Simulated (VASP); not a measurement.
# Zr2Fe (I4/mcm) in VASP: single point with r2SCAN

Aim: the single point of Zr2Fe with r2SCAN.

Program: VASP 6.6.1. These are calculated values, not measurements. Logs are shortened: lines on timing, memory, paths and dates and some standing lists are left out, and cuts for length are marked.

### 1 The cell of the first run

The structure is tetragonal, space group I4/mcm (No. 140). The conventional cell has a = 6.385 Å, b = 6.385 Å, c = 5.596 Å, α = 90.00°, β = 90.00°, γ = 90.00°. Within 3.6 Å of Fe (site symmetry 422) lie 8 Zr at 2.75 Å and 2 Fe at 2.80 Å. Within 3.6 Å of Zr (site symmetry m2m) lie 4 Fe at 2.75 Å and 11 Zr at 3.12 to 3.56 Å.

### 2 Single point, r2SCAN, collinear spin, antiferromagnetic start

Contents of POSCAR:

```
Zr2Fe
1.0
   -3.1925000000      3.1925000000      2.7980000000
    3.1925000000     -3.1925000000      2.7980000000
    3.1925000000      3.1925000000     -2.7980000000
Fe Zr
2 4
Direct
    0.2500000000      0.2500000000      0.0000000000
    0.7500000000      0.7500000000      0.0000000000
    0.6728000000      0.1728000000      0.8456000000
    0.1728000000      0.3272000000      0.5000000000
    0.3272000000      0.8272000000      0.1544000000
    0.8272000000      0.6728000000      0.5000000000
```

Contents of INCAR.step1:

```
SYSTEM = Zr2Fe
PREC = Accurate
ENCUT = 520
ISMEAR = -1
SIGMA = 0.1
LREAL = .False.
LASPH = .True.
NELM = 150
ISPIN = 2
MAGMOM = 4 -4 0 0 0 0
LMAXMIX = 4
NBANDS = 45
GGA = PE
ALGO = Normal
EDIFF = 1E-4
LWAVE = .True.
LCHARG = .False.
```

Contents of INCAR.step2:

```
SYSTEM = Zr2Fe
PREC = Accurate
ENCUT = 520
EDIFF = 1E-6
ISMEAR = -1
SIGMA = 0.1
LREAL = .False.
LASPH = .True.
NELM = 150
ALGO = Normal
ISIF = 2
LWAVE = .False.
LCHARG = .True.
ISPIN = 2
MAGMOM = 4 -4 0 0 0 0
LORBIT = 11
LMAXMIX = 4
METAGGA = R2SCAN
LMIXTAU = .True.
LELF = .True.
LVHAR = .True.
NBANDS = 45
ISTART = 1
```

Contents of KPOINTS:

```
regular mesh
0
Gamma
  5 5 5
  0 0 0
```

Potentials or basis: VASP PAW PBE potentials, release 64 (Fe, Zr_sv).

Command:

```bash
$ cat potpaw_PBE.64/Fe/POTCAR potpaw_PBE.64/Zr_sv/POTCAR > POTCAR
$ cp INCAR.step1 INCAR
$ mpirun -np 1 vasp_std > vasp.out
$ cp INCAR.step2 INCAR
$ mpirun -np 1 vasp_std > vasp.out
```

OUTCAR:

```text
SYSTEM = Zr2Fe
   PREC = Accurate
   ENCUT = 520
   EDIFF = 1E-6
   ISMEAR = -1
   LREAL = .False.
   LASPH = .True.
   NELM = 150
   ISIF = 2
   ISPIN = 2
   LORBIT = 11
   METAGGA = R2SCAN
   ISTART = 1

 ion  position               nearest neighbor table
   1  0.250  0.250  0.000-   5 2.75   3 2.75   4 2.75   4 2.75   6 2.75   6 2.75   5 2.75   3 2.75
                             2 2.80   2 2.80
   2  0.750  0.750  0.000-   5 2.75   3 2.75   6 2.75   6 2.75   4 2.75   4 2.75   3 2.75   5 2.75
                             1 2.80   1 2.80
   3  0.673  0.173  0.846-   1 2.75   2 2.75   1 2.75   2 2.75   5 3.12   5 3.13   5 3.13   6 3.34
                             4 3.34   4 3.34   6 3.34   6 3.56   4 3.56   4 3.56   6 3.56
   4  0.173  0.327  0.500-   2 2.75   1 2.75   1 2.75   2 2.75   6 3.12   6 3.13   6 3.13   3 3.34
                             5 3.34   5 3.34   3 3.34   3 3.56   5 3.56   3 3.56   5 3.56
   5  0.327  0.827  0.154-   1 2.75   2 2.75   1 2.75   2 2.75   3 3.12   3 3.13   3 3.13   6 3.34
                             4 3.34   6 3.34   4 3.34   4 3.56   6 3.56   6 3.56   4 3.56
   6  0.827  0.673  0.500-   1 2.75   2 2.75   2 2.75   1 2.75   4 3.12   4 3.13   4 3.13   5 3.34
                             3 3.34   3 3.34   5 3.34   5 3.56   3 3.56   3 3.56   5 3.56

  LATTYP: Found a body centered tetragonal cell.
 ALAT       =     6.3850000000
 C/A-ratio  =     0.8764291308

  Lattice vectors:

 A1 = (  -3.1925000000,   3.1925000000,   2.7980000000)
 A2 = (   3.1925000000,  -3.1925000000,   2.7980000000)
 A3 = (   3.1925000000,   3.1925000000,  -2.7980000000)

Analysis of symmetry for initial positions (statically):
=====================================================================
 Subroutine PRICEL returns:
 Original cell was already a primitive cell.

 Routine SETGRP: Setting up the symmetry group for a
 body centered tetragonal supercell.

 Subroutine GETGRP returns: Found 16 space group operations
 (whereof  8 operations were pure point group operations)
 out of a pool of 16 trial point group operations.

The static configuration has the point symmetry C_4h.
 The point group associated with its full space group is D_4h.

Analysis of symmetry for dynamics (positions and initial velocities):
=====================================================================
 Subroutine PRICEL returns:
 Original cell was already a primitive cell.

 Routine SETGRP: Setting up the symmetry group for a
 body centered tetragonal supercell.

 Subroutine GETGRP returns: Found 16 space group operations
 (whereof  8 operations were pure point group operations)
 out of a pool of 16 trial point group operations.

The dynamic configuration has the point symmetry C_4h.
 The point group associated with its full space group is D_4h.

Analysis of structural, dynamic, and magnetic symmetry:
=====================================================================
 Subroutine PRICEL returns:
 Original cell was already a primitive cell.

 Routine SETGRP: Setting up the symmetry group for a
 body centered tetragonal supercell.

 Subroutine GETGRP returns: Found 16 space group operations
 (whereof  8 operations were pure point group operations)
 out of a pool of 16 trial point group operations.

The overall configuration has the point symmetry C_4h.
 The point group associated with its full space group is D_4h.

 Subroutine INISYM returns: Found 16 space group operations
 (whereof  8 operations are pure point group operations),
 and found     1 'primitive' translations

----------------------------------------------------------------------------------------

                                     Primitive cell

  volume of cell :     114.0695

  direct lattice vectors                    reciprocal lattice vectors
    -3.192500000  3.192500000  2.798000000     0.000000000  0.156617071  0.178699071
     3.192500000 -3.192500000  2.798000000     0.156617071  0.000000000  0.178699071
     3.192500000  3.192500000 -2.798000000     0.156617071  0.156617071  0.000000000

  length of vectors
     5.311583239  5.311583239  5.311583239     0.237617897  0.237617897  0.221489986

  position of ions in fractional coordinates (direct lattice)
     0.250000000  0.250000000  0.000000000
     0.750000000  0.750000000  0.000000000
     0.672800000  0.172800000  0.845600000
     0.172800000  0.327200000  0.500000000
[... 59 lines left out ...]
   number of dos      NEDOS =    301   number of ions     NIONS =      6
   total plane-waves  NPLWV =  64000
   dimension x,y,z NGX =    40 NGY =   40 NGZ =   40
   dimension x,y,z NGXF=    80 NGYF=   80 NGZF=   80
   ions per type =               2   4
   NGX,Y,Z   is equivalent  to a cutoff of  12.52, 12.52, 12.52 a.u.
   NGXF,Y,Z  is equivalent  to a cutoff of  25.04, 25.04, 25.04 a.u.
 SYSTEM =  Zr2Fe
   PREC   = accura    normal or accurate (medium, high low for compatibility)
   ISTART =      1    job   : 0-new  1-cont  2-samecut
   ICHARG =      0    charge: 1-file 2-atom 10-const
   ISPIN  =      2    spin polarized calculation?
   LNONCOLLINEAR =      F non collinear calculations
   LSORBIT =      F    spin-orbit coupling
   LASPH  =      T    aspherical Exc in radial PAW
   ENCUT  =  520.0 eV  38.22 Ry    6.18 a.u.   9.88  9.88  9.88*2*pi/ulx,y,z
   NELM   =    150;   NELMIN=  2; NELMDL=  0     # of ELM steps
   EDIFF  = 0.1E-05   stopping-criterion for ELM
   LREAL  =      F    real-space projection
   EDIFFG = 0.1E-04   stopping-criterion for IOM
   NSW    =      0    number of steps for IOM
   IBRION =     -1    ionic relax: 0-MD 1-quasi-New 2-CG
   NFREE  =      0    steps in history (QN), initial steepest desc. (CG)
   ISIF   =      2    stress and relaxation
   ISYM   =      2    0-nonsym 1-usesym 2-fastsym
   POTIM  = 0.5000    time-step for ionic-motion
   TEBEG  =    0.0;   TEEND  =   0.0 temperature during run
   PSTRESS=    0.0 pullay stress
   NELECT =      64.0000    total number of electrons
   NUPDOWN=      -1.0000    fix difference up-down
   EMIN   =  10.00;   EMAX   =-10.00  energy-range for DOS
   EFERMI =   0.00;   METHOD = LEGACY
   ISMEAR =    -1;   SIGMA  =   0.10  broadening in eV -4-tet -1-fermi 0-gaus
   EFERMI_NEDOS =   21; number of points for ismear=-14 and -15
   IALGO  =     38    algorithm
   IMIX   =      4    mixing-type and parameters
     AMIX     =   0.40;   BMIX     =  1.00
     AMIX_MAG =   1.60;   BMIX_MAG =  1.00
  volume/ion in A,a.u.               =      19.01       128.30
  Fermi-wavevector in a.u.,A,eV,Ry     =   1.350242  2.551588 24.805513  1.823154
  Thomas-Fermi vector in A             =   2.477763
   LORBIT       =     11    0 simple, 1 ext, 2 COOP (PROOUT), +10 PAW based schemes
   METAGGA = R2SCAN    functional components
   LHFCALC =     F    Hartree Fock is set to
   AEXX    =    0.0000 exact exchange contribution
   IVDW    =     0    specifies the selected vdW correction
   LEPSILON=     F    determine dielectric tensor
   LRPA    =     F    only Hartree local field effects (RPA)
 spin polarized calculation
  energy-cutoff  :      520.00
  volume of cell :      114.07
 maximum number of plane-waves:      3092
   NGX = 19   NGY = 19   NGZ = 19

 number of electron      64.0000006 magnetization      -0.0000000

 number of electron      64.0000006 magnetization       0.0000000

 Free energy of the ion-electron system (eV)
  ---------------------------------------------------
  ext. energy  EPLUGINS =         0.00000000
  ---------------------------------------------------
  free energy    TOTEN  =      -119.44316540 eV

  energy without entropy =     -119.19446803  energy(sigma->0) =     -119.31881672

 E-fermi :   8.2433     XC(G=0): -12.4985

 val. band max:        8.2378524361   @ k =  -0.4000   0.4000   0.4000
 cond. band min:       8.2441847737   @ k =  -0.2000  -0.4000   0.2000
 fundamental gap:      0.0063323376
 Fermi energy:         8.2432906469

 spin component 1

 k-point     1 :       0.0000    0.0000    0.0000
  band No.  band energies     occupation
      1     -41.9657      1.00000
      2     -41.8757      1.00000
      3     -41.8191      1.00000
      4     -41.8191      1.00000
      5     -19.6316      1.00000
      6     -19.4791      1.00000
[... 835 lines left out ...]
     43      10.8991      0.00000
     44      11.7622      0.00000
 Fermi energy:         8.2432906469

 spin component 2

 k-point     1 :       0.0000    0.0000    0.0000
  band No.  band energies     occupation
      1     -41.9657      1.00000
      2     -41.8757      1.00000
      3     -41.8191      1.00000
      4     -41.8191      1.00000
      5     -19.6316      1.00000
      6     -19.4791      1.00000
[... 835 lines left out ...]
     43      10.8991      0.00000
     44      11.7622      0.00000
 [bands above 44 left out]

------------------------ aborting loop because EDIFF is reached ----------------------------------------

  FORCE on cell =-STRESS in cart. coord.  units (eV):
  Direction    XX          YY          ZZ          XY          YZ          ZX
  --------------------------------------------------------------------------------------
  -------------------------------------------------------------------------------------
  Total       -3.9317465     -3.9317465     -0.7666961      0.0000000     -0.0000000     -0.0000000
  in kB      -55.2238372    -55.2238372    -10.7687259      0.0000000     -0.0000000     -0.0000000
  external PRESSURE =     -40.4054667 kB  Pullay stress =       0.0000000 kB

 VOLUME and BASIS-vectors are now :
 -----------------------------------------------------------------------------
  energy-cutoff  :      520.00
  volume of cell :      114.07
      direct lattice vectors                 reciprocal lattice vectors
    -3.192500000  3.192500000  2.798000000     0.000000000  0.156617071  0.178699071
     3.192500000 -3.192500000  2.798000000     0.156617071  0.000000000  0.178699071
     3.192500000  3.192500000 -2.798000000     0.156617071  0.156617071  0.000000000

 POSITION                                       TOTAL-FORCE (eV/Angst)
 -----------------------------------------------------------------------------------
      0.00000      0.00000      1.39900        -0.000000     -0.000000     -0.000000
      0.00000      0.00000      4.19700        -0.000000     -0.000000     -0.000000
      1.10333      4.29583      0.00000         0.374802      0.374802      0.000000
      2.08917      1.10333      0.00000        -0.374802      0.374802     -0.000000
      2.08917     -1.10333      2.79800        -0.374802     -0.374802     -0.000000
      1.10333      2.08917      2.79800         0.374802     -0.374802     -0.000000
 -----------------------------------------------------------------------------------
    total drift:                               -0.000000     -0.000000      0.000000

  FREE ENERGIE OF THE ION-ELECTRON SYSTEM (eV)
  ---------------------------------------------------
  free  energy   TOTEN  =      -119.4431654005 eV

  energy  without entropy=     -119.1944680345  energy(sigma->0) =     -119.31881672

 total charge

# of ion       s       p       d       tot
------------------------------------------
    1        0.554   0.437   6.343   7.334
    2        0.554   0.437   6.343   7.334
    3        2.220   5.979   1.571   9.770
    4        2.220   5.979   1.571   9.770
    5        2.220   5.979   1.571   9.770
    6        2.220   5.979   1.571   9.770
--------------------------------------------------
tot          9.987  24.792  18.968  53.747

 magnetization (x)

# of ion       s       p       d       tot
------------------------------------------
    1        0.000  -0.000  -0.000  -0.000
    2       -0.000   0.000   0.000   0.000
    3        0.000   0.000   0.000   0.000
    4        0.000   0.000   0.000   0.000
    5        0.000   0.000   0.000   0.000
    6        0.000   0.000   0.000   0.000
--------------------------------------------------
tot          0.000   0.000   0.000   0.000
```

Run time: 23 min. Hardware: 1 thread of Oxide Virtual Turin-like, shared host; peak memory 0.37 GiB.

Results:

```yaml
Free_energy: -119.4432 eV
Pressure: -4.0 GPa
Largest_force: 0.530 eV/Å
Band_gap_on_the_k_mesh: zero (filled and empty bands overlap)
Net_moment: 0.00 μB per cell
Valence_electrons_inside_the_program's_atomic_spheres: Fe 7.33; Zr 9.77
```

Forces on the atoms (eV/Å):
```
Fe   0.000  0.000  0.000
Fe   0.000  0.000  0.000
Zr   0.375  0.375  0.000
Zr  -0.375  0.375  0.000
Zr  -0.375 -0.375  0.000
Zr   0.375 -0.375  0.000
```

Stress tensor (GPa, compression positive):
```
-5.52  0.00  0.00
 0.00 -5.52  0.00
 0.00  0.00 -1.08
```

Levels at points of the mesh, in eV from the Fermi level:
Spin up:
```tsv
k point	band 29	band 30	band 31	band 32	band 33	band 34	band 35	band 36
(0.00, 0.00, 0.00)	-0.46	-0.46	0.17	0.70	0.70	0.73	0.73	0.88
```
Spin down:
```csv
k point,band 28,band 29,band 30,band 31,band 32,band 33,band 34,band 35,band 36,band 37
"(0.00, 0.00, 0.00)",-0.74,-0.46,-0.46,0.17,0.70,0.70,0.73,0.73,0.88,0.97
```

Caveat: the cell stands under tension; the moments typed at the start vanished in this run; the PAW data sets were made with another functional, which shifts forces and pressure a little.
